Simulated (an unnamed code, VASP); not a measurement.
# ScIr3C in two plane-wave programs, part 2 of 3

One calculation is typed for both programs; each brings its own data sets. How far apart do they land? The cell is taken from a series of runs on this material, whose earlier steps may have relaxed, scaled, displaced or heated it; both programs get it as it stands.

VASP 6.6.1 and the unnamed code.

So far: The starting structure; VASP: zone-centre phonons, PBEsol.

**2. VASP: zone-centre phonons, PBEsol (continued)**

Level of this step: PBEsol; plane waves and PAW (Sc_sv, Ir, C) (VASP).

OUTCAR, selected parts (step 2):

```text
ion  position               nearest neighbor table
   1  0.000  0.000  0.000-   2 2.29   3 2.29   4 2.29   4 2.29   3 2.29   2 2.29
   2  0.500  0.000  0.000-   1 2.29   1 2.29   4 3.24   4 3.24   3 3.24   3 3.24   3 3.24   4 3.24
                             4 3.24   3 3.24
   3  0.000  0.500  0.000-   1 2.29   1 2.29   4 3.24   4 3.24   2 3.24   2 3.24   4 3.24   4 3.24
                             2 3.24   2 3.24
   4  0.000  0.000  0.500-   1 2.29   1 2.29   3 3.24   2 3.24   2 3.24   3 3.24   3 3.24   3 3.24
                             2 3.24   2 3.24
   5  0.500  0.500  0.500-

  LATTYP: Found a simple cubic cell.
 ALAT       =     4.5845517381

 Subroutine GETGRP returns: Found 48 space group operations
 (whereof 48 operations were pure point group operations)

The static configuration has the point symmetry O_h .

 Found     35 irreducible k-points:

   k-points           NKPTS =     35   k-points in BZ     NKDIM =     35   number of bands    NBANDS=     27

   dimension x,y,z NGX =    40 NGY =   40 NGZ =   40
   dimension x,y,z NGXF=    80 NGYF=   80 NGZF=   80

   ENCUT  =  600.0 eV  44.10 Ry    6.64 a.u.   9.16  9.16  9.16*2*pi/ulx,y,z

   NELECT =      42.0000    total number of electrons

 k-points in reciprocal lattice and weights: Automatic mesh
   0.00000000  0.00000000  0.00000000       0.002
   0.12500000  0.00000000  0.00000000       0.012
   0.25000000  0.00000000  0.00000000       0.012
   0.37500000  0.00000000  0.00000000       0.012
   0.50000000  0.00000000  0.00000000       0.006
   0.12500000  0.12500000  0.00000000       0.023
   0.25000000  0.12500000  0.00000000       0.047
   0.37500000  0.12500000  0.00000000       0.047
   0.50000000  0.12500000  0.00000000       0.023
[...]
0.50000000  0.50000000  0.37500000       0.012
   0.50000000  0.50000000  0.50000000       0.002

 average (electrostatic) potential at core
       1 -44.4632       2 -53.7003       3 -53.7003       4 -53.7003       5 -53.7352

  Total        0.6314538      0.6314538      0.6314538      0.0000000      0.0000000     -0.0000000
  in kB       10.4993291     10.4993291     10.4993291      0.0000000      0.0000000     -0.0000000
[...]
POSITION                                       TOTAL-FORCE (eV/Angst)
 -----------------------------------------------------------------------------------
      0.00000      0.00000      0.00000         0.000000      0.000000      0.000000
      2.29228      0.00000      0.00000         0.000000      0.000000      0.000000
      0.00000      2.29228      0.00000         0.000000      0.000000      0.000000
      0.00000      0.00000      2.29228         0.000000      0.000000      0.000000
      2.29228      2.29228      2.29228         0.000000      0.000000      0.000000
 -----------------------------------------------------------------------------------
    total drift:                               -0.000000      0.000000     -0.000000

 Eigenvectors and eigenvalues of the dynamical matrix
 ----------------------------------------------------

   1 f  =   12.505042 THz    78.571496 2PiTHz  417.123300 cm-1    51.716675 meV
             X         Y         Z           dx          dy          dz
      0.000000  0.000000  0.000000     0.828040    0.239374   -0.000000
      2.292276  0.000000  0.000000    -0.483384    0.012156    0.000000
      0.000000  2.292276  0.000000     0.042049   -0.139739   -0.000000
      0.000000  0.000000  2.292276     0.042049    0.012156    0.000000
      2.292276  2.292276  2.292276    -0.005352   -0.001547   -0.000000

   2 f  =   12.505042 THz    78.571496 2PiTHz  417.123300 cm-1    51.716675 meV
             X         Y         Z           dx          dy          dz
      0.000000  0.000000  0.000000     0.239374   -0.828040   -0.000000
      2.292276  0.000000  0.000000    -0.139739   -0.042049    0.000000
      0.000000  2.292276  0.000000     0.012156    0.483384   -0.000000
      0.000000  0.000000  2.292276     0.012156   -0.042049    0.000000
      2.292276  2.292276  2.292276    -0.001547    0.005352   -0.000000

   3 f  =   12.505042 THz    78.571496 2PiTHz  417.123300 cm-1    51.716675 meV
             X         Y         Z           dx          dy          dz
      0.000000  0.000000  0.000000     0.000000   -0.000000    0.861946
      2.292276  0.000000  0.000000     0.000000    0.000000    0.043770
      0.000000  2.292276  0.000000     0.000000    0.000000    0.043770
      0.000000  0.000000  2.292276     0.000000    0.000000   -0.503177
      2.292276  2.292276  2.292276     0.000000   -0.000000   -0.005571

   4 f  =    0.000888 THz     0.005580 2PiTHz    0.029621 cm-1     0.003673 meV
             X         Y         Z           dx          dy          dz
      0.000000  0.000000  0.000000     0.005250   -0.001290    0.266232
      2.292276  0.000000  0.000000     0.010853   -0.002668    0.550839
      0.000000  2.292276  0.000000     0.010862   -0.002666    0.550839
      0.000000  0.000000  2.292276     0.010862   -0.002668    0.550366
      2.292276  2.292276  2.292276     0.002715   -0.000667    0.137693

   5 f  =    0.000888 THz     0.005580 2PiTHz    0.029621 cm-1     0.003673 meV
             X         Y         Z           dx          dy          dz
      0.000000  0.000000  0.000000    -0.147937   -0.221404    0.001845
      2.292276  0.000000  0.000000    -0.305821   -0.458090    0.003817
      0.000000  2.292276  0.000000    -0.306084   -0.457696    0.003817
      0.000000  0.000000  2.292276    -0.306084   -0.458090    0.003814
      2.292276  2.292276  2.292276    -0.076512   -0.114509    0.000954

   6 f  =    0.000888 THz     0.005580 2PiTHz    0.029621 cm-1     0.003673 meV
             X         Y         Z           dx          dy          dz
      0.000000  0.000000  0.000000     0.221350   -0.147943   -0.005082
      2.292276  0.000000  0.000000     0.457584   -0.306096   -0.010514
      0.000000  2.292276  0.000000     0.457977   -0.305834   -0.010514
      0.000000  0.000000  2.292276     0.457977   -0.306096   -0.010505
      2.292276  2.292276  2.292276     0.114480   -0.076515   -0.002628

   7 f/i=    2.737459 THz    17.199963 2PiTHz   91.311808 cm-1    11.321216 meV
             X         Y         Z           dx          dy          dz
      0.000000  0.000000  0.000000     0.000000    0.000000   -0.000000
      2.292276  0.000000  0.000000     0.000000    0.205822    0.133554
      0.000000  2.292276  0.000000     0.663175    0.000000   -0.133554
      0.000000  0.000000  2.292276    -0.663175   -0.205822   -0.000000
      2.292276  2.292276  2.292276    -0.000000   -0.000000   -0.000000

   8 f/i=    2.737459 THz    17.199963 2PiTHz   91.311808 cm-1    11.321216 meV
             X         Y         Z           dx          dy          dz
      0.000000  0.000000  0.000000    -0.000000    0.000000    0.000000
      2.292276  0.000000  0.000000    -0.000000   -0.421172   -0.517159
      0.000000  2.292276  0.000000     0.234863    0.000000    0.517159
      0.000000  0.000000  2.292276    -0.234863    0.421172    0.000000
      2.292276  2.292276  2.292276     0.000000   -0.000000    0.000000

   9 f/i=    2.737459 THz    17.199963 2PiTHz   91.311808 cm-1    11.321216 meV
             X         Y         Z           dx          dy          dz
      0.000000  0.000000  0.000000     0.000000    0.000000   -0.000000
      2.292276  0.000000  0.000000     0.000000   -0.529388    0.463368
      0.000000  2.292276  0.000000     0.070984    0.000000   -0.463368
      0.000000  0.000000  2.292276    -0.070984    0.529388   -0.000000
      2.292276  2.292276  2.292276    -0.000000    0.000000   -0.000000

  10 f/i=    4.031513 THz    25.330744 2PiTHz  134.476803 cm-1    16.672991 meV
             X         Y         Z           dx          dy          dz
      0.000000  0.000000  0.000000    -0.365948   -0.227814    0.013182
      2.292276  0.000000  0.000000    -0.565200    0.224102   -0.012967
      0.000000  2.292276  0.000000     0.359986   -0.351854   -0.012967
      0.000000  0.000000  2.292276     0.359986    0.224102    0.020359
      2.292276  2.292276  2.292276     0.086462    0.053825   -0.003114

  11 f/i=    4.031513 THz    25.330744 2PiTHz  134.476803 cm-1    16.672991 meV
             X         Y         Z           dx          dy          dz
      0.000000  0.000000  0.000000    -0.227432    0.366151    0.014106
      2.292276  0.000000  0.000000    -0.351264   -0.360186   -0.013876
      0.000000  2.292276  0.000000     0.223727    0.565513   -0.013876
      0.000000  0.000000  2.292276     0.223727   -0.360186    0.021787
      2.292276  2.292276  2.292276     0.053735   -0.086510   -0.003333

  12 f/i=    4.031513 THz    25.330744 2PiTHz  134.476803 cm-1    16.672991 meV
             X         Y         Z           dx          dy          dz
      0.000000  0.000000  0.000000     0.018643   -0.005018    0.430834
      2.292276  0.000000  0.000000     0.028794    0.004936   -0.423815
      0.000000  2.292276  0.000000    -0.018339   -0.007750   -0.423815
      0.000000  0.000000  2.292276    -0.018339    0.004936    0.665415
      2.292276  2.292276  2.292276    -0.004405    0.001186   -0.101793

  13 f/i=   10.209818 THz    64.150176 2PiTHz  340.562858 cm-1    42.224394 meV
             X         Y         Z           dx          dy          dz
      0.000000  0.000000  0.000000     0.012092   -0.001982    0.000000
      2.292276  0.000000  0.000000    -0.010763    0.019515    0.000000
      0.000000  2.292276  0.000000    -0.119059    0.001764    0.000000
      0.000000  0.000000  2.292276    -0.119059    0.019515   -0.000000
      2.292276  2.292276  2.292276     0.972226   -0.159362    0.000000

  14 f/i=   10.209818 THz    64.150176 2PiTHz  340.562858 cm-1    42.224394 meV
             X         Y         Z           dx          dy          dz
      0.000000  0.000000  0.000000     0.000000    0.000000   -0.012254
      2.292276  0.000000  0.000000    -0.000000   -0.000000    0.120648
      0.000000  2.292276  0.000000    -0.000000   -0.000000    0.120648
      0.000000  0.000000  2.292276    -0.000000   -0.000000    0.010907
      2.292276  2.292276  2.292276     0.000000    0.000000   -0.985200

  15 f/i=   10.209818 THz    64.150176 2PiTHz  340.562858 cm-1    42.224394 meV
             X         Y         Z           dx          dy          dz
      0.000000  0.000000  0.000000     0.001982    0.012092    0.000000
      2.292276  0.000000  0.000000    -0.001764   -0.119059   -0.000000
      0.000000  2.292276  0.000000    -0.019515   -0.010763   -0.000000
      0.000000  0.000000  2.292276    -0.019515   -0.119059   -0.000000
      2.292276  2.292276  2.292276     0.159362    0.972226    0.000000

 ELASTIC MODULI CONTR FROM IONIC RELAXATION (kBar)
 Direction    XX          YY          ZZ          XY          YZ          ZX
 --------------------------------------------------------------------------------
 XX           0.0000      0.0000      0.0000      0.0000      0.0000      0.0000
 YY           0.0000      0.0000      0.0000      0.0000      0.0000      0.0000
 ZZ           0.0000      0.0000      0.0000      0.0000      0.0000      0.0000
 XY           0.0000      0.0000      0.0000      0.0000      0.0000      0.0000
 YZ           0.0000      0.0000      0.0000      0.0000      0.0000      0.0000
 ZX           0.0000      0.0000      0.0000      0.0000      0.0000      0.0000
 --------------------------------------------------------------------------------
```

(Part 2 of 3 ends here.)

[Lines on the potential files, build, host, timing and source positions are cut from VASP's logs without a mark.]

[Logs are printed without paths, hosts, clocks, repeated set-up lines and the standing remarks that a program may print on its own settings, such as how far it seeks lower states.]

[Hosts, paths, dates, database ids (printed as entryN), source tags and the programs' standing remarks are cut or masked in the printed files.]

[VASP runs that did not converge can be left out without a line of their own.]
